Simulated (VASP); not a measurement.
# CdAg (Cmmm) in VASP: notebook

The runs below take CdAg through single point, with PBEsol.

Program: VASP 6.6.1. These are calculated values, not measurements. Logs are shortened: lines on timing, memory, paths and dates and some standing lists are left out, and cuts for length are marked.

## Step 1: The cell of the first run

Symmetry: Cmmm, No. 65, orthorhombic system. The conventional cell has a = 3.260 Å, b = 4.655 Å, c = 4.553 Å, α = 90.00°, β = 90.00°, γ = 90.00°. Cd (site symmetry mmm) has 8 Ag at 2.80 to 3.26 Å and 6 Cd at 2.84 to 3.26 Å within 3.7 Å. Within 3.7 Å of Ag (site symmetry mmm) lie 8 Cd at 2.80 to 3.26 Å and 6 Ag at 2.84 to 3.26 Å.

## Step 2: Single point, PBEsol (strain -0.030 along x and y, -0.030 along z)

Contents of INCAR:

```
PREC     = Accurate       # precision mode
ENCUT    = 520            # plane-wave cutoff, eV
EDIFF    = 1E-6           # SCF threshold, eV
ISMEAR   = 0              # smearing method
SIGMA    = 0.15           # smearing width, eV
LREAL    = False          # projectors in reciprocal space
LASPH    = True           # aspherical terms in the spheres
NELM     = 60             # most SCF steps
ALGO     = Fast           # electronic algorithm
ISIF     = 2              # what is computed and relaxed
LWAVE    = False          # write WAVECAR
LCHARG   = False          # write CHGCAR
GGA      = PS             # functional
NBANDS   = 18             # bands
```

Contents of KPOINTS:

```
Automatic mesh
0
Gamma
  18 18 10
```

Contents of POSCAR:

```
CdAg
1.0
    1.6302029520     -2.3273005039      0.0000000000
    1.6302029520      2.3273005039      0.0000000000
    0.0000000000      0.0000000000      4.5525516922
Cd Ag
1 1
Direct
    0.5000000000      0.5000000000      0.5000000000
    0.0000000000      0.0000000000      0.0000000000
```

Potentials or basis: VASP PAW PBE potentials, release 64 (Cd, Ag).

Started as:

```bash
cat potpaw_PBE.64/Cd/POTCAR potpaw_PBE.64/Ag/POTCAR > POTCAR
mpirun -np 1 vasp_std > vasp.out
```

OUTCAR:

```text
PREC = Accurate
   ENCUT = 520
   EDIFF = 1E-6
   ISMEAR = 0
   LREAL = False
   LASPH = True
   NELM = 60
   ISIF = 2
   GGA = PS

 ion  position               nearest neighbor table
   1  0.500  0.500  0.500-   2 2.80   2 2.80   2 2.80   2 2.80   2 3.26   2 3.26   2 3.26   2 3.26

   2  0.000  0.000  0.000-   1 2.80   1 2.80   1 2.80   1 2.80   1 3.26   1 3.26   1 3.26   1 3.26

  LATTYP: Found a base centered orthorhombic cell.
 ALAT       =     3.2604059040
 B/A-ratio  =     1.4276139674
 C/A-ratio  =     1.3963143934

  Lattice vectors:

 A1 = (   1.6302029520,  -2.3273005039,   0.0000000000)
 A2 = (   1.6302029520,   2.3273005039,   0.0000000000)
 A3 = (   0.0000000000,   0.0000000000,   4.5525516922)

Analysis of symmetry for initial positions (statically):
=====================================================================
 Subroutine PRICEL returns:
 Original cell was already a primitive cell.

 Routine SETGRP: Setting up the symmetry group for a
 base centered orthorhombic supercell.

 Subroutine GETGRP returns: Found  8 space group operations
 (whereof  8 operations were pure point group operations)
 out of a pool of  8 trial point group operations.

The static configuration has the point symmetry D_2h.

Analysis of symmetry for dynamics (positions and initial velocities):
=====================================================================
 Subroutine PRICEL returns:
 Original cell was already a primitive cell.

 Routine SETGRP: Setting up the symmetry group for a
 base centered orthorhombic supercell.

 Subroutine GETGRP returns: Found  8 space group operations
 (whereof  8 operations were pure point group operations)
 out of a pool of  8 trial point group operations.

The dynamic configuration has the point symmetry D_2h.

 Subroutine INISYM returns: Found  8 space group operations
 (whereof  8 operations are pure point group operations),
 and found     1 'primitive' translations

----------------------------------------------------------------------------------------

                                     Primitive cell

  volume of cell :      34.5445

  direct lattice vectors                    reciprocal lattice vectors
     1.630202952 -2.327300504  0.000000000     0.306710278 -0.214841186  0.000000000
     1.630202952  2.327300504  0.000000000     0.306710278  0.214841186  0.000000000
     0.000000000  0.000000000  4.552551692     0.000000000  0.000000000  0.219657034

  length of vectors
     2.841459009  2.841459009  4.552551692     0.374470198  0.374470198  0.219657034

  position of ions in fractional coordinates (direct lattice)
     0.500000000  0.500000000  0.500000000
     0.000000000  0.000000000  0.000000000

  ion indices of the primitive-cell ions
   primitive index   ion index
                 1           1
                 2           2

----------------------------------------------------------------------------------------

 KPOINTS: Automatic mesh

Automatic generation of k-mesh.
 Grid dimensions read from file:
 generate k-points for:   18   18   10

 Generating k-lattice:

  Cartesian coordinates                     Fractional coordinates (reciprocal lattice)
     0.017039460 -0.011935621  0.000000000     0.055555556  0.000000000  0.000000000
     0.017039460  0.011935621  0.000000000     0.000000000  0.055555556  0.000000000
     0.000000000  0.000000000  0.021965703     0.000000000  0.000000000  0.100000000

  Length of vectors
     0.020803900  0.020803900  0.021965703

  Shift w.r.t. Gamma in fractional coordinates (k-lattice)
     0.000000000  0.000000000  0.000000000

 Subroutine IBZKPT returns following result:
 ===========================================

 Found    546 irreducible k-points:

 Following reciprocal coordinates:
            Coordinates               Weight
  0.000000  0.000000  0.000000      1.000000
  0.055556 -0.000000  0.000000      4.000000
  0.111111 -0.000000  0.000000      4.000000
  0.166667 -0.000000  0.000000      4.000000
  0.222222 -0.000000  0.000000      4.000000
  0.277778 -0.000000  0.000000      4.000000
[... 16 lines left out ...]
 -0.277778  0.055556  0.000000      4.000000
 -0.222222  0.055556  0.000000      4.000000
 [... further k-points ...]
   k-points           NKPTS =    546   k-points in BZ     NKDIM =    546   number of bands    NBANDS=     18
   number of dos      NEDOS =    301   number of ions     NIONS =      2
   total plane-waves  NPLWV =  20736
   dimension x,y,z NGX =    24 NGY =   24 NGZ =   36
   dimension x,y,z NGXF=    48 NGYF=   48 NGZF=   72
   ions per type =               1   1
   NGX,Y,Z   is equivalent  to a cutoff of  14.04, 14.04, 13.15 a.u.
   NGXF,Y,Z  is equivalent  to a cutoff of  28.08, 28.08, 26.29 a.u.
 SYSTEM =  unknown system
   PREC   = accura    normal or accurate (medium, high low for compatibility)
   ISTART =      0    job   : 0-new  1-cont  2-samecut
   ICHARG =      2    charge: 1-file 2-atom 10-const
   ISPIN  =      1    spin polarized calculation?
   LNONCOLLINEAR =      F non collinear calculations
   LSORBIT =      F    spin-orbit coupling
   LASPH  =      T    aspherical Exc in radial PAW
   ENCUT  =  520.0 eV  38.22 Ry    6.18 a.u.   5.28  5.28  8.46*2*pi/ulx,y,z
   NELM   =     60;   NELMIN=  2; NELMDL= -5     # of ELM steps
   EDIFF  = 0.1E-05   stopping-criterion for ELM
   LREAL  =      F    real-space projection
   EDIFFG = 0.1E-04   stopping-criterion for IOM
   NSW    =      0    number of steps for IOM
   IBRION =     -1    ionic relax: 0-MD 1-quasi-New 2-CG
   NFREE  =      0    steps in history (QN), initial steepest desc. (CG)
   ISIF   =      2    stress and relaxation
   ISYM   =      2    0-nonsym 1-usesym 2-fastsym
   POTIM  = 0.5000    time-step for ionic-motion
   TEBEG  =    0.0;   TEEND  =   0.0 temperature during run
   PSTRESS=    0.0 pullay stress
   NELECT =      23.0000    total number of electrons
   NUPDOWN=      -1.0000    fix difference up-down
   EMIN   =  10.00;   EMAX   =-10.00  energy-range for DOS
   EFERMI =   0.00;   METHOD = LEGACY
   ISMEAR =     0;   SIGMA  =   0.15  broadening in eV -4-tet -1-fermi 0-gaus
   EFERMI_NEDOS =   21; number of points for ismear=-14 and -15
   IALGO  =     68    algorithm
   IMIX   =      4    mixing-type and parameters
     AMIX     =   0.40;   BMIX     =  1.00
     AMIX_MAG =   1.60;   BMIX_MAG =  1.00
  volume/ion in A,a.u.               =      17.27       116.56
  Fermi-wavevector in a.u.,A,eV,Ry     =   1.429523  2.701406 27.803990  2.043536
  Thomas-Fermi vector in A             =   2.549467
   LORBIT       =      0    0 simple, 1 ext, 2 COOP (PROOUT), +10 PAW based schemes
   GGA     = PS    functional components
   LHFCALC =     F    Hartree Fock is set to
   AEXX    =    0.0000 exact exchange contribution
   IVDW    =     0    specifies the selected vdW correction
   LEPSILON=     F    determine dielectric tensor
   LRPA    =     F    only Hartree local field effects (RPA)
 non-spin polarized calculation
 RMM-DIIS sequential band-by-band and
 Gauss-broadening in eV      SIGMA  =   0.15
  energy-cutoff  :      520.00
  volume of cell :       34.54
 maximum number of plane-waves:       944
 NGX is ok and might be reduce to    24
   NGX = 11   NGY = 11   NGZ = 17

 number of electron      23.0000002 magnetization

 Free energy of the ion-electron system (eV)
  ---------------------------------------------------
  ext. energy  EPLUGINS =         0.00000000
  ---------------------------------------------------
  free energy    TOTEN  =        -4.54318507 eV

  energy without entropy =       -4.53846220  energy(sigma->0) =       -4.54082364

 E-fermi :   6.4036     XC(G=0): -12.4091

 val. band max:        6.3984306640   @ k =   0.5000   0.2222   0.5000
 cond. band min:       6.4175375535   @ k =   0.3889   0.3333   0.0000
 fundamental gap:      0.0191068895
 Fermi energy:         6.4035902057

 k-point     1 :       0.0000    0.0000    0.0000
  band No.  band energies     occupation
      1      -3.6433      2.00000
      2      -3.4978      2.00000
      3      -2.9193      2.00000
      4      -2.5508      2.00000
      5      -2.4581      2.00000
      6      -2.1477      2.00000
[... 10 lines left out ...]
     17      23.5871      0.00000
     18      23.8021      0.00000

 k-point     2 :       0.0556   -0.0000    0.0000
  band No.  band energies     occupation
      1      -3.6071      2.00000
      2      -3.4800      2.00000
      3      -2.8610      2.00000
      4      -2.5630      2.00000
      5      -2.4569      2.00000
      6      -2.1642      2.00000
[... 10 lines left out ...]
     17      23.3265      0.00000
     18      23.8150      0.00000

 k-point     3 :       0.1111   -0.0000    0.0000
  band No.  band energies     occupation
      1      -3.5568      2.00000
      2      -3.3870      2.00000
      3      -2.6767      2.00000
      4      -2.6040      2.00000
      5      -2.4495      2.00000
      6      -2.2043      2.00000
[... 10 lines left out ...]
     17      22.8588      0.00000
     18      23.9097      0.00000

 k-point     4 :       0.1667   -0.0000    0.0000
  band No.  band energies     occupation
      1      -3.5477      2.00000
      2      -3.2126      2.00000
      3      -2.6823      2.00000
      4      -2.4261      2.00000
      5      -2.3451      2.00000
      6      -2.2462      2.00000
[... 10 lines left out ...]
     17      21.9136      0.00000
     18      23.9907      0.00000

 k-point     5 :       0.2222   -0.0000    0.0000
  band No.  band energies     occupation
      1      -3.5640      2.00000
      2      -3.0214      2.00000
      3      -2.7951      2.00000
      4      -2.3763      2.00000
      5      -2.2743      2.00000
      6      -1.8587      2.00000
[... 10 lines left out ...]
     17      20.4508      0.00000
     18      22.5858      0.00000

 k-point     6 :       0.2778   -0.0000    0.0000
  band No.  band energies     occupation
      1      -3.5986      2.00000
      2      -2.9242      2.00000
      3      -2.8467      2.00000
      4      -2.2967      2.00000
      5      -2.2879      2.00000
      6      -1.2465      2.00000
[... 10 lines left out ...]
     17      18.7794      0.00000
     18      21.4914      0.00000

 k-point     7 :       0.3333   -0.0000    0.0000
  band No.  band energies     occupation
      1      -3.6426      2.00000
      2      -3.0473      2.00000
      3      -2.7046      2.00000
      4      -2.2923      2.00000
      5      -2.1962      2.00000
      6      -0.5879      2.00000
[... 10 lines left out ...]
     17      18.4439      0.00000
     18      20.5861      0.00000

 k-point     8 :       0.3889   -0.0000    0.0000
  band No.  band energies     occupation
      1      -3.6846      2.00000
      2      -3.1469      2.00000
      3      -2.6019      2.00000
      4      -2.2923      2.00000
      5      -2.0963      2.00000
      6      -0.0818      2.00000
[... 10 lines left out ...]
     17      18.4400      0.00000
     18      19.8625      0.00000
[... 229 lines left out ...]
     17      17.1681      0.00000
     18      20.4292      0.00000

 k-point    20 :      -0.4444    0.0556    0.0000
  band No.  band energies     occupation
      1      -3.6566      2.00000
      2      -3.2038      2.00000
      3      -2.5772      2.00000
      4      -2.3302      2.00000
      5      -2.1042      2.00000
      6       0.1308      2.00000
[... 10 lines left out ...]
     17      17.6483      0.00000
     18      20.3528      0.00000

 k-point    21 :      -0.3889    0.0556    0.0000
  band No.  band energies     occupation
      1      -3.6149      2.00000
      2      -3.1357      2.00000
      3      -2.6543      2.00000
      4      -2.3330      2.00000
      5      -2.2015      2.00000
      6      -0.1028      2.00000
[... 10 lines left out ...]
     17      18.2787      0.00000
     18      20.3710      0.00000

 k-point    22 :      -0.3333    0.0556    0.0000
  band No.  band energies     occupation
      1      -3.5641      2.00000
      2      -3.0325      2.00000
      3      -2.7585      2.00000
      4      -2.3343      2.00000
      5      -2.3247      2.00000
      6      -0.6976      2.00000
[... 10 lines left out ...]
     17      19.0582      0.00000
     18      20.3920      0.00000

 k-point    23 :      -0.2778    0.0556    0.0000
  band No.  band energies     occupation
      1      -3.5176      2.00000
      2      -2.9061      2.00000
      3      -2.8880      2.00000
      4      -2.4446      2.00000
      5      -2.3312      2.00000
      6      -1.3612      2.00000
[... 10 lines left out ...]
     17      19.9675      0.00000
     18      20.4164      0.00000

 k-point    24 :      -0.2222    0.0556    0.0000
  band No.  band energies     occupation
      1      -3.4901      2.00000
      2      -3.0429      2.00000
      3      -2.7749      2.00000
      4      -2.5329      2.00000
      5      -2.3187      2.00000
      6      -1.9416      2.00000
[... 10 lines left out ...]
     17      20.5680      0.00000
     18      21.8170      0.00000

 [... further k-points ...]
[... 5 lines left out ...]
  --------------------------------------------------------------------------------------
  -------------------------------------------------------------------------------------
  Total        1.4245542      1.1566558      1.3760987      0.0000000      0.0000000      0.0000000
  in kB       66.0709480     53.6457989     63.8235786      0.0000000      0.0000000      0.0000000
  external PRESSURE =      61.1801085 kB  Pullay stress =       0.0000000 kB

 VOLUME and BASIS-vectors are now :
 -----------------------------------------------------------------------------
  energy-cutoff  :      520.00
  volume of cell :       34.54
      direct lattice vectors                 reciprocal lattice vectors
     1.630202952 -2.327300504  0.000000000     0.306710278 -0.214841186  0.000000000
     1.630202952  2.327300504  0.000000000     0.306710278  0.214841186  0.000000000
     0.000000000  0.000000000  4.552551692     0.000000000  0.000000000  0.219657034

 POSITION                                       TOTAL-FORCE (eV/Angst)
 -----------------------------------------------------------------------------------
      1.63020      0.00000      2.27628         0.000000     -0.000000      0.000000
      0.00000      0.00000      0.00000         0.000000      0.000000      0.000000
 -----------------------------------------------------------------------------------
    total drift:                                0.000000      0.000000     -0.000000

  FREE ENERGIE OF THE ION-ELECTRON SYSTEM (eV)
  ---------------------------------------------------
  free  energy   TOTEN  =        -4.5431850672 eV

  energy  without entropy=       -4.5384622044  energy(sigma->0) =       -4.54082364
```

Run time: 84 s. Hardware: 1 thread of Intel Xeon 6975P-C (Granite Rapids), shared host; peak memory 0.44 GiB.

Results:

```
Free energy            : -4.5432 eV
Pressure               : 6.1 GPa
Band gap on the k mesh : zero (an odd number of electrons rules out a gap without spin polarisation)
```

Stress tensor (GPa, compression positive):
```
6.61 0.00 0.00
0.00 5.36 0.00
0.00 0.00 6.38
```

Caveat: the cell differs from its parent crystal (strain -0.030 along x and y, -0.030 along z); the cell stands under pressure; the PAW data sets were made with another functional, which shifts forces and pressure a little.

[end of part 1 of 2]

The gap in the log of VASP goes by the Fermi energy; the results here count the filled bands.